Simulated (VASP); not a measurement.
# VCo (Pm-3m) in VASP: single point with r2SCAN

Aim: the single point of VCo with r2SCAN.

All numbers are computed with VASP 6.6.1; they aren't measurements. Logs are shortened: lines on timing, memory, paths and dates and some standing lists are left out, and cuts for length are marked.

## Step 1: The cell of the first run

The structure is cubic, space group Pm-3m (No. 221). Conventional cell: a = 2.890 Å, b = 2.890 Å, c = 2.890 Å, α = 90.00°, β = 90.00°, γ = 90.00°. V (site symmetry m-3m) has 8 Co at 2.50 Å and 6 V at 2.89 Å within 3.3 Å. Within 3.3 Å of Co (site symmetry m-3m) lie 8 V at 2.50 Å and 6 Co at 2.89 Å.

## Step 2: Single point, r2SCAN, collinear spin, ferrimagnetic start

File POSCAR:

```
VCo
1.0
    2.8904280000      0.0000000000      0.0000000000
    0.0000000000      2.8904280000      0.0000000000
    0.0000000000      0.0000000000      2.8904280000
V Co
1 1
Direct
    0.0000000000      0.0000000000      0.0000000000
    0.5000000000      0.5000000000      0.5000000000
```

File INCAR.step1:

```
SYSTEM = VCo
PREC     = Accurate       ! precision mode
ENCUT    = 660            ! plane-wave cutoff, eV
ISMEAR   = -1             ! smearing method
SIGMA    = 0.1            ! smearing width, eV
LREAL    = .False.        ! projectors in reciprocal space
LASPH    = .True.         ! aspherical terms in the spheres
NELM     = 200            ! most SCF steps
ISPIN    = 2              ! spin polarisation
MAGMOM   = 1.5 -2.5       ! initial moments
LMAXMIX  = 4              ! l up to which the mixer works
NBANDS   = 22             ! bands
GGA      = PE             ! functional
ALGO     = Normal         ! electronic algorithm
EDIFF    = 1E-5           ! SCF threshold, eV
LWAVE    = .True.         ! write WAVECAR
LCHARG   = .False.        ! write CHGCAR
GGA_COMPAT= .False.
```

File INCAR.step2:

```
SYSTEM = VCo
PREC     = Accurate       ! precision mode
ENCUT    = 660            ! plane-wave cutoff, eV
EDIFF    = 1E-6           ! SCF threshold, eV
ISMEAR   = -1             ! smearing method
SIGMA    = 0.1            ! smearing width, eV
LREAL    = .False.        ! projectors in reciprocal space
LASPH    = .True.         ! aspherical terms in the spheres
NELM     = 200            ! most SCF steps
ALGO     = Normal         ! electronic algorithm
ISIF     = 2              ! what is computed and relaxed
LWAVE    = .False.        ! write WAVECAR
LCHARG   = .True.         ! write CHGCAR
ISPIN    = 2              ! spin polarisation
MAGMOM   = 1.5 -2.5       ! initial moments
LORBIT   = 11             ! projections on sites
LMAXMIX  = 4              ! l up to which the mixer works
METAGGA  = R2SCAN         ! meta-GGA
LMIXTAU  = .True.       
LELF     = .True.         ! ELF
LVHAR    = .True.       
NBANDS   = 22             ! bands
ISTART   = 1            
GGA_COMPAT= .False.
```

File KPOINTS:

```
Automatic mesh
0
Gamma
  8 8 8
  0 0 0
```

Potentials or basis: VASP PAW PBE potentials, release 64 (V_sv, Co).

The run is started by

```console
$ cat potpaw_PBE.64/V_sv/POTCAR potpaw_PBE.64/Co/POTCAR > POTCAR
$ cp INCAR.step1 INCAR
$ mpirun -np 1 vasp_std > vasp.out
$ cp INCAR.step2 INCAR
$ mpirun -np 1 vasp_std > vasp.out
```

OUTCAR:

```text
SYSTEM = VCo
   PREC = Accurate
   ENCUT = 660
   EDIFF = 1E-6
   ISMEAR = -1
   LREAL = .False.
   LASPH = .True.
   NELM = 200
   ISIF = 2
   ISPIN = 2
   LORBIT = 11
   METAGGA = R2SCAN
   ISTART = 1

 ion  position               nearest neighbor table
   1  0.000  0.000  0.000-   2 2.50   2 2.50   2 2.50   2 2.50   2 2.50   2 2.50   2 2.50   2 2.50

   2  0.500  0.500  0.500-   1 2.50   1 2.50   1 2.50   1 2.50   1 2.50   1 2.50   1 2.50   1 2.50

  LATTYP: Found a simple cubic cell.
 ALAT       =     2.8904280000

  Lattice vectors:

 A1 = (   2.8904280000,   0.0000000000,   0.0000000000)
 A2 = (   0.0000000000,   2.8904280000,   0.0000000000)
 A3 = (   0.0000000000,   0.0000000000,   2.8904280000)

Analysis of symmetry for initial positions (statically):
=====================================================================
 Subroutine PRICEL returns:
 Original cell was already a primitive cell.

 Routine SETGRP: Setting up the symmetry group for a
 simple cubic supercell.

 Subroutine GETGRP returns: Found 48 space group operations
 (whereof 48 operations were pure point group operations)
 out of a pool of 48 trial point group operations.

The static configuration has the point symmetry O_h .

Analysis of symmetry for dynamics (positions and initial velocities):
=====================================================================
 Subroutine PRICEL returns:
 Original cell was already a primitive cell.

 Routine SETGRP: Setting up the symmetry group for a
 simple cubic supercell.

 Subroutine GETGRP returns: Found 48 space group operations
 (whereof 48 operations were pure point group operations)
 out of a pool of 48 trial point group operations.

The dynamic configuration has the point symmetry O_h .

Analysis of structural, dynamic, and magnetic symmetry:
=====================================================================
 Subroutine PRICEL returns:
 Original cell was already a primitive cell.

 Routine SETGRP: Setting up the symmetry group for a
 simple cubic supercell.

 Subroutine GETGRP returns: Found 48 space group operations
 (whereof 48 operations were pure point group operations)
 out of a pool of 48 trial point group operations.

The overall configuration has the point symmetry O_h .

 Subroutine INISYM returns: Found 48 space group operations
 (whereof 48 operations are pure point group operations),
 and found     1 'primitive' translations

[... 109 lines left out ...]
   ISMEAR =    -1;   SIGMA  =   0.10  broadening in eV -4-tet -1-fermi 0-gaus
   EFERMI_NEDOS =   21; number of points for ismear=-14 and -15
   IALGO  =     38    algorithm
   IMIX   =      4    mixing-type and parameters
     AMIX     =   0.40;   BMIX     =  1.00
     AMIX_MAG =   1.60;   BMIX_MAG =  1.00
  volume/ion in A,a.u.               =      12.07        81.48
  Fermi-wavevector in a.u.,A,eV,Ry     =   1.587036  2.999064 34.268786  2.518685
  Thomas-Fermi vector in A             =   2.686256
   LORBIT       =     11    0 simple, 1 ext, 2 COOP (PROOUT), +10 PAW based schemes
   METAGGA = R2SCAN    functional components
   LHFCALC =     F    Hartree Fock is set to
   AEXX    =    0.0000 exact exchange contribution
   IVDW    =     0    specifies the selected vdW correction
   LEPSILON=     F    determine dielectric tensor
   LRPA    =     F    only Hartree local field effects (RPA)
 spin polarized calculation
  energy-cutoff  :      660.00
  volume of cell :       24.15
 maximum number of plane-waves:       952
   NGX = 13   NGY = 13   NGZ = 13

 number of electron      22.0000003 magnetization      -1.9722083

 Free energy of the ion-electron system (eV)
  ---------------------------------------------------
  ext. energy  EPLUGINS =         0.00000000
  ---------------------------------------------------
  free energy    TOTEN  =       -27.69695597 eV

  energy without entropy =      -27.65860014  energy(sigma->0) =      -27.67777805

 E-fermi :  10.3009     XC(G=0): -14.3795

 val. band max:       10.2280465899   @ k =   0.5000   0.3750   0.1250
 cond. band min:      10.3149114624   @ k =   0.5000   0.1250   0.1250
 fundamental gap:      0.0868648725
 Fermi energy:        10.3009445026

 spin component 1

 k-point     1 :       0.0000    0.0000    0.0000
  band No.  band energies     occupation
      1     -56.2438      1.00000
      2     -28.8237      1.00000
      3     -28.8237      1.00000
      4     -28.8236      1.00000
      5       1.6503      1.00000
      6       6.9286      1.00000
[... 589 lines left out ...]
     21      28.8748      0.00000
     22      32.4285      0.00000

 [... further k-points ...]

 spin component 2

 k-point     1 :       0.0000    0.0000    0.0000
  band No.  band energies     occupation
      1     -56.9835      1.00000
      2     -29.5654      1.00000
      3     -29.5654      1.00000
      4     -29.5654      1.00000
      5       1.8505      1.00000
      6       5.0750      1.00000
[... 589 lines left out ...]
     21      28.3853      0.00000
     22      32.0618      0.00000

 [... further k-points ...]
[... 5 lines left out ...]
  --------------------------------------------------------------------------------------
  -------------------------------------------------------------------------------------
  Total       -0.0484434     -0.0484434     -0.0484434      0.0000000      0.0000000     -0.0000000
  in kB       -3.2140957     -3.2140957     -3.2140957      0.0000000      0.0000000     -0.0000000
  external PRESSURE =      -3.2140957 kB  Pullay stress =       0.0000000 kB

 VOLUME and BASIS-vectors are now :
 -----------------------------------------------------------------------------
  energy-cutoff  :      660.00
  volume of cell :       24.15
      direct lattice vectors                 reciprocal lattice vectors
     2.890428000  0.000000000  0.000000000     0.345969524  0.000000000  0.000000000
     0.000000000  2.890428000  0.000000000     0.000000000  0.345969524  0.000000000
     0.000000000  0.000000000  2.890428000     0.000000000  0.000000000  0.345969524

 POSITION                                       TOTAL-FORCE (eV/Angst)
 -----------------------------------------------------------------------------------
      0.00000      0.00000      0.00000         0.000000      0.000000      0.000000
      1.44521      1.44521      1.44521         0.000000      0.000000      0.000000
 -----------------------------------------------------------------------------------
    total drift:                                0.000000      0.000000     -0.000000

  FREE ENERGIE OF THE ION-ELECTRON SYSTEM (eV)
  ---------------------------------------------------
  free  energy   TOTEN  =       -27.6969559666 eV

  energy  without entropy=      -27.6586001360  energy(sigma->0) =      -27.67777805

 total charge

# of ion       s       p       d       tot
------------------------------------------
    1        2.312   6.264   2.947  11.523
    2        0.565   0.581   7.241   8.387
--------------------------------------------------
tot          2.877   6.845  10.188  19.910

 magnetization (x)

# of ion       s       p       d       tot
------------------------------------------
    1        0.004   0.020  -0.553  -0.529
    2       -0.028   0.032  -1.504  -1.500
--------------------------------------------------
tot         -0.024   0.051  -2.057  -2.030
```

OUTCAR.step1:

```text
SYSTEM = VCo
   PREC = Accurate
   ENCUT = 660
   ISMEAR = -1
   LREAL = .False.
   LASPH = .True.
[... 1442 lines left out ...]
      0.00000      0.00000      0.00000         0.000000      0.000000      0.000000
      1.44521      1.44521      1.44521         0.000000      0.000000      0.000000
 -----------------------------------------------------------------------------------
    total drift:                                0.000000      0.000000     -0.000000

  FREE ENERGIE OF THE ION-ELECTRON SYSTEM (eV)
  ---------------------------------------------------
  free  energy   TOTEN  =       -16.2403289282 eV

  energy  without entropy=      -16.1684814647  energy(sigma->0) =      -16.20440520
```

Wall time 4.2 min (1 thread of Intel Xeon 8259CL, shared host); peak memory 0.19 GiB.

What came out:

```
Free energy                                           : -27.6970 eV
Pressure                                              : -0.3 GPa
Band gap on the k mesh                                : zero (filled and empty bands overlap)
Net moment                                            : -1.97 μB per cell
Site moments                                          : V -0.53; Co -1.50 μB
Valence electrons inside the program's atomic spheres : V 11.52; Co 8.39
```

Caveat: the PAW data sets were made with another functional, which shifts forces and pressure a little.
